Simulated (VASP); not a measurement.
# Rb2InBiF6 (Fm-3m) in VASP: single point with r2SCAN

Aim: the single point of Rb2InBiF6 with r2SCAN.

All numbers are computed with VASP 6.6.1; they aren't measurements. Logs are shortened: lines on timing, memory, paths and dates and some standing lists are left out, and cuts for length are marked.

### Step 1. The cell of the first run

Symmetry: Fm-3m, No. 225, cubic system. The conventional cell has a = 9.752 Å, b = 9.752 Å, c = 9.752 Å, α = 90.00°, β = 90.00°, γ = 90.00°. Within 4.5 Å of Rb (site symmetry -43m) lie 12 F at 3.45 Å and 4 In at 4.22 Å and 4 Bi at 4.22 Å. In (site symmetry m-3m) has 6 F at 2.60 Å within 3.4 Å. Within 3.0 Å of Bi (site symmetry m-3m) lie 6 F at 2.28 Å. Within 3.0 Å of F (site symmetry 4mm) lie 1 Bi at 2.28 Å and 1 In at 2.60 Å.

### Step 2. Single point, r2SCAN

POSCAR

```
Rb2InBiF6
1.0
    0.0000000000      4.8758610000      4.8758610000
    4.8758610000      0.0000000000      4.8758610000
    4.8758610000      4.8758610000      0.0000000000
Rb In Bi F
2 1 1 6
Direct
    0.7500000000      0.7500000000      0.7500000000
    0.2500000000      0.2500000000      0.2500000000
    0.5000000000      0.5000000000      0.5000000000
    0.0000000000      0.0000000000      0.0000000000
    0.7662520000      0.2337480000      0.2337480000
    0.2337480000      0.2337480000      0.7662520000
    0.2337480000      0.7662520000      0.7662520000
    0.2337480000      0.7662520000      0.2337480000
    0.7662520000      0.2337480000      0.7662520000
    0.7662520000      0.7662520000      0.2337480000
```

INCAR.step1

```
PREC = Accurate ; ENCUT = 520
ISMEAR = 0 ; SIGMA = 0.01
LREAL = False ; LASPH = True
NELM = 100 ; NBANDS = 55
GGA = PE ; ALGO = Normal
EDIFF = 1E-4 ; LWAVE = True
LCHARG = False
```

INCAR.step2

```
PREC = Accurate ; ENCUT = 520
EDIFF = 1E-7 ; ISMEAR = 0
SIGMA = 0.01 ; LREAL = False
LASPH = True ; NELM = 100
ALGO = Normal ; ISIF = 2
LWAVE = False ; LCHARG = True
METAGGA = R2SCAN ; LMIXTAU = True
LELF = True ; LVHAR = True
NBANDS = 55 ; ISTART = 1
```

KPOINTS

```
regular mesh
0
Gamma
  3 3 3
```

Potentials or basis: VASP PAW PBE potentials, release 64 (Rb_sv, In_d, Bi_d, F).

Launch:

```bash
cat potpaw_PBE.64/Rb_sv/POTCAR potpaw_PBE.64/In_d/POTCAR potpaw_PBE.64/Bi_d/POTCAR potpaw_PBE.64/F/POTCAR > POTCAR
cp INCAR.step1 INCAR
mpirun -np 1 vasp_std > vasp.out
cp INCAR.step2 INCAR
mpirun -np 1 vasp_std > vasp.out
```

OUTCAR:

```text
PREC = Accurate
   ENCUT = 520
   EDIFF = 1E-7
   ISMEAR = 0
   LREAL = False
   LASPH = True
   NELM = 100
   ISIF = 2
   METAGGA = R2SCAN
   ISTART = 1

 ion  position               nearest neighbor table
   1  0.750  0.750  0.750-  10 3.45   9 3.45   7 3.45   5 3.45   6 3.45   8 3.45   6 3.45   5 3.45
                             8 3.45   7 3.45   9 3.45  10 3.45   4 4.22   3 4.22   3 4.22   4 4.22
   2  0.250  0.250  0.250-   6 3.45   8 3.45   5 3.45   7 3.45   9 3.45  10 3.45  10 3.45   7 3.45
                             9 3.45   5 3.45   6 3.45   8 3.45   4 4.22   4 4.22   3 4.22   3 4.22
   3  0.500  0.500  0.500-   5 2.60   6 2.60   7 2.60   8 2.60   9 2.60  10 2.60   2 4.22   2 4.22
                             1 4.22   1 4.22   2 4.22   1 4.22   2 4.22   1 4.22
   4  0.000  0.000  0.000-   5 2.28   6 2.28   7 2.28   8 2.28   9 2.28  10 2.28   1 4.22   1 4.22
                             2 4.22   2 4.22   2 4.22   2 4.22   1 4.22   1 4.22
   5  0.766  0.234  0.234-   4 2.28   3 2.60   2 3.45   1 3.45   1 3.45   2 3.45
   6  0.234  0.234  0.766-   4 2.28   3 2.60   2 3.45   1 3.45   1 3.45   2 3.45
   7  0.234  0.766  0.766-   4 2.28   3 2.60   1 3.45   2 3.45   2 3.45   1 3.45
   8  0.234  0.766  0.234-   4 2.28   3 2.60   2 3.45   1 3.45   1 3.45   2 3.45
   9  0.766  0.234  0.766-   4 2.28   3 2.60   1 3.45   2 3.45   2 3.45   1 3.45
  10  0.766  0.766  0.234-   4 2.28   3 2.60   1 3.45   2 3.45   2 3.45   1 3.45

  LATTYP: Found a face centered cubic cell.
 ALAT       =     9.7517220000

  Lattice vectors:

 A1 = (   0.0000000000,   4.8758610000,   4.8758610000)
 A2 = (   4.8758610000,   0.0000000000,   4.8758610000)
 A3 = (   4.8758610000,   4.8758610000,   0.0000000000)

Analysis of symmetry for initial positions (statically):
=====================================================================
 Subroutine PRICEL returns:
 Original cell was already a primitive cell.

 Routine SETGRP: Setting up the symmetry group for a
 face centered cubic supercell.

 Subroutine GETGRP returns: Found 48 space group operations
 (whereof 48 operations were pure point group operations)
 out of a pool of 48 trial point group operations.

The static configuration has the point symmetry O_h .

Analysis of symmetry for dynamics (positions and initial velocities):
=====================================================================
 Subroutine PRICEL returns:
 Original cell was already a primitive cell.

 Routine SETGRP: Setting up the symmetry group for a
 face centered cubic supercell.

 Subroutine GETGRP returns: Found 48 space group operations
 (whereof 48 operations were pure point group operations)
 out of a pool of 48 trial point group operations.

The dynamic configuration has the point symmetry O_h .

 Subroutine INISYM returns: Found 48 space group operations
 (whereof 48 operations are pure point group operations),
 and found     1 'primitive' translations

----------------------------------------------------------------------------------------

                                     Primitive cell

  volume of cell :     231.8376

  direct lattice vectors                    reciprocal lattice vectors
     0.000000000  4.875861000  4.875861000    -0.102545991  0.102545991  0.102545991
     4.875861000  0.000000000  4.875861000     0.102545991 -0.102545991  0.102545991
     4.875861000  4.875861000  0.000000000     0.102545991  0.102545991 -0.102545991

  length of vectors
     6.895508754  6.895508754  6.895508754     0.177614867  0.177614867  0.177614867

  position of ions in fractional coordinates (direct lattice)
     0.750000000  0.750000000  0.750000000
     0.250000000  0.250000000  0.250000000
     0.500000000  0.500000000  0.500000000
     0.000000000  0.000000000  0.000000000
     0.766252000  0.233748000  0.233748000
     0.233748000  0.233748000  0.766252000
     0.233748000  0.766252000  0.766252000
     0.233748000  0.766252000  0.233748000
     0.766252000  0.233748000  0.766252000
     0.766252000  0.766252000  0.233748000

  ion indices of the primitive-cell ions
   primitive index   ion index
                 1           1
                 2           2
                 3           3
                 4           4
                 5           5
                 6           6
                 7           7
                 8           8
                 9           9
                10          10

----------------------------------------------------------------------------------------

 KPOINTS: regular mesh

Automatic generation of k-mesh.
 Grid dimensions read from file:
 generate k-points for:    3    3    3

 Generating k-lattice:

  Cartesian coordinates                     Fractional coordinates (reciprocal lattice)
    -0.034181997  0.034181997  0.034181997     0.333333333  0.000000000  0.000000000
     0.034181997 -0.034181997  0.034181997     0.000000000  0.333333333  0.000000000
     0.034181997  0.034181997 -0.034181997     0.000000000  0.000000000  0.333333333

  Length of vectors
     0.059204956  0.059204956  0.059204956

  Shift w.r.t. Gamma in fractional coordinates (k-lattice)
     0.000000000  0.000000000  0.000000000

 Subroutine IBZKPT returns following result:
 ===========================================

 Found      4 irreducible k-points:

 Following reciprocal coordinates:
            Coordinates               Weight
  0.000000  0.000000  0.000000      1.000000
  0.333333  0.000000  0.000000      8.000000
  0.333333  0.333333  0.000000      6.000000
 -0.333333  0.333333  0.000000     12.000000
   k-points           NKPTS =      4   k-points in BZ     NKDIM =      4   number of bands    NBANDS=     55
   number of dos      NEDOS =    301   number of ions     NIONS =     10
   total plane-waves  NPLWV = 157464
   dimension x,y,z NGX =    54 NGY =   54 NGZ =   54
   dimension x,y,z NGXF=   108 NGYF=  108 NGZF=  108
   ions per type =               2   1   1   6
   NGX,Y,Z   is equivalent  to a cutoff of  13.02, 13.02, 13.02 a.u.
   NGXF,Y,Z  is equivalent  to a cutoff of  26.04, 26.04, 26.04 a.u.
 SYSTEM =  unknown system
   PREC   = accura    normal or accurate (medium, high low for compatibility)
   ISTART =      1    job   : 0-new  1-cont  2-samecut
   ICHARG =      0    charge: 1-file 2-atom 10-const
   ISPIN  =      1    spin polarized calculation?
   LNONCOLLINEAR =      F non collinear calculations
   LSORBIT =      F    spin-orbit coupling
   LASPH  =      T    aspherical Exc in radial PAW
   ENCUT  =  520.0 eV  38.22 Ry    6.18 a.u.  12.82 12.82 12.82*2*pi/ulx,y,z
   NELM   =    100;   NELMIN=  2; NELMDL=  0     # of ELM steps
   EDIFF  = 0.1E-06   stopping-criterion for ELM
   LREAL  =      F    real-space projection
   EDIFFG = 0.1E-05   stopping-criterion for IOM
   NSW    =      0    number of steps for IOM
   IBRION =     -1    ionic relax: 0-MD 1-quasi-New 2-CG
   NFREE  =      0    steps in history (QN), initial steepest desc. (CG)
   ISIF   =      2    stress and relaxation
   ISYM   =      2    0-nonsym 1-usesym 2-fastsym
   POTIM  = 0.5000    time-step for ionic-motion
   TEBEG  =    0.0;   TEEND  =   0.0 temperature during run
   PSTRESS=    0.0 pullay stress
   NELECT =      88.0000    total number of electrons
   NUPDOWN=      -1.0000    fix difference up-down
   EMIN   =  10.00;   EMAX   =-10.00  energy-range for DOS
   EFERMI =   0.00;   METHOD = LEGACY
   ISMEAR =     0;   SIGMA  =   0.01  broadening in eV -4-tet -1-fermi 0-gaus
   EFERMI_NEDOS =   21; number of points for ismear=-14 and -15
   IALGO  =     38    algorithm
   IMIX   =      4    mixing-type and parameters
     AMIX     =   0.40;   BMIX     =  1.00
     AMIX_MAG =   1.60;   BMIX_MAG =  1.00
  volume/ion in A,a.u.               =      23.18       156.45
  Fermi-wavevector in a.u.,A,eV,Ry     =   1.185335  2.239958 19.116442  1.405019
  Thomas-Fermi vector in A             =   2.321531
   LORBIT       =      0    0 simple, 1 ext, 2 COOP (PROOUT), +10 PAW based schemes
   METAGGA = R2SCAN    functional components
   LHFCALC =     F    Hartree Fock is set to
   AEXX    =    0.0000 exact exchange contribution
   IVDW    =     0    specifies the selected vdW correction
   LEPSILON=     F    determine dielectric tensor
   LRPA    =     F    only Hartree local field effects (RPA)
 non-spin polarized calculation
 Gauss-broadening in eV      SIGMA  =   0.01
  energy-cutoff  :      520.00
  volume of cell :      231.84
 maximum number of plane-waves:      6253
 NGX is ok and might be reduce to    54
   NGX = 25   NGY = 25   NGZ = 25

 number of electron      87.9999982 magnetization

 Free energy of the ion-electron system (eV)
  ---------------------------------------------------
  ext. energy  EPLUGINS =         0.00000000
  ---------------------------------------------------
  free energy    TOTEN  =      -152.56037016 eV

  energy without entropy =     -152.56037016  energy(sigma->0) =     -152.56037016

 E-fermi :   1.7095     XC(G=0):  -8.4200

 val. band max:        1.6481398746   @ k =   0.0000   0.0000   0.0000
 cond. band min:       4.2459967075   @ k =   0.0000   0.0000   0.0000
 fundamental gap:      2.5978568329
 Fermi energy:         1.7095246874

 k-point     1 :       0.0000    0.0000    0.0000
  band No.  band energies     occupation
      1     -26.6808      2.00000
      2     -26.6724      2.00000
      3     -23.6257      2.00000
      4     -23.6257      2.00000
      5     -23.1457      2.00000
      6     -22.9205      2.00000
[... 47 lines left out ...]
     54       8.5870      0.00000
     55       8.8589      0.00000

 k-point     2 :       0.3333    0.0000    0.0000
  band No.  band energies     occupation
      1     -26.6783      2.00000
      2     -26.6741      2.00000
      3     -23.6275      2.00000
      4     -23.6275      2.00000
      5     -23.1310      2.00000
      6     -22.9394      2.00000
[... 47 lines left out ...]
     54       8.0436      0.00000
     55       8.4766      0.00000

 k-point     3 :       0.3333    0.3333    0.0000
  band No.  band energies     occupation
      1     -26.6781      2.00000
      2     -26.6739      2.00000
      3     -23.6344      2.00000
      4     -23.6253      2.00000
      5     -23.1291      2.00000
      6     -22.9239      2.00000
[... 47 lines left out ...]
     54       8.2846      0.00000
     55       8.8377      0.00000

 k-point     4 :      -0.3333    0.3333    0.0000
  band No.  band energies     occupation
      1     -26.6759      2.00000
      2     -26.6759      2.00000
      3     -23.6336      2.00000
      4     -23.6274      2.00000
      5     -23.1237      2.00000
      6     -22.9328      2.00000
[... 47 lines left out ...]
     54       8.0338      0.00000
     55       8.4378      0.00000

------------------------ aborting loop because EDIFF is reached ----------------------------------------

  FORCE on cell =-STRESS in cart. coord.  units (eV):
  Direction    XX          YY          ZZ          XY          YZ          ZX
  --------------------------------------------------------------------------------------
  -------------------------------------------------------------------------------------
  Total       -2.4405183     -2.4405183     -2.4405183      0.0000000      0.0000000      0.0000000
  in kB      -16.8658684    -16.8658684    -16.8658684      0.0000000      0.0000000      0.0000000
  external PRESSURE =     -16.8658684 kB  Pullay stress =       0.0000000 kB

 VOLUME and BASIS-vectors are now :
 -----------------------------------------------------------------------------
  energy-cutoff  :      520.00
  volume of cell :      231.84
      direct lattice vectors                 reciprocal lattice vectors
     0.000000000  4.875861000  4.875861000    -0.102545991  0.102545991  0.102545991
     4.875861000  0.000000000  4.875861000     0.102545991 -0.102545991  0.102545991
     4.875861000  4.875861000  0.000000000     0.102545991  0.102545991 -0.102545991

 POSITION                                       TOTAL-FORCE (eV/Angst)
 -----------------------------------------------------------------------------------
      7.31379      7.31379      7.31379         0.000000      0.000000      0.000000
      2.43793      2.43793      2.43793        -0.000000     -0.000000     -0.000000
      4.87586      4.87586      4.87586         0.000000      0.000000      0.000000
      0.00000      0.00000      0.00000         0.000000      0.000000      0.000000
      2.27945      4.87586      4.87586        -0.101580      0.000000      0.000000
      4.87586      4.87586      2.27945         0.000000      0.000000     -0.101580
      7.47228      4.87586      4.87586         0.101580      0.000000      0.000000
      4.87586      2.27945      4.87586         0.000000     -0.101580      0.000000
      4.87586      7.47228      4.87586         0.000000      0.101580      0.000000
      4.87586      4.87586      7.47228         0.000000      0.000000      0.101580
 -----------------------------------------------------------------------------------
    total drift:                               -0.000000     -0.000000      0.000000

  FREE ENERGIE OF THE ION-ELECTRON SYSTEM (eV)
  ---------------------------------------------------
  free  energy   TOTEN  =      -152.5603701551 eV

  energy  without entropy=     -152.5603701551  energy(sigma->0) =     -152.56037016
```

Run time: 11 min. Hardware: 1 thread of Intel Xeon 8259CL, shared host; peak memory 0.47 GiB.

What came out:

| Property | Result |
| --- | --- |
| Free energy | -152.5604 eV |
| Pressure | -1.7 GPa |
| Largest force | 0.102 eV/Å |
| Band gap on the k mesh | 2.60 eV |

Forces in eV/Å, atoms in the order of the input:
```
Rb   0.000  0.000  0.000
Rb   0.000  0.000  0.000
In   0.000  0.000  0.000
Bi   0.000  0.000  0.000
F   -0.102  0.000  0.000
F    0.000  0.000 -0.102
F    0.102  0.000  0.000
F    0.000 -0.102  0.000
F    0.000  0.102  0.000
F    0.000  0.000  0.102
```

Caveat: the PAW data sets were made with another functional, which shifts forces and pressure a little; spin-orbit coupling is left out, which moves the levels of the heavy elements; an odd mesh through Γ misses points on the zone boundary, where band edges can lie.
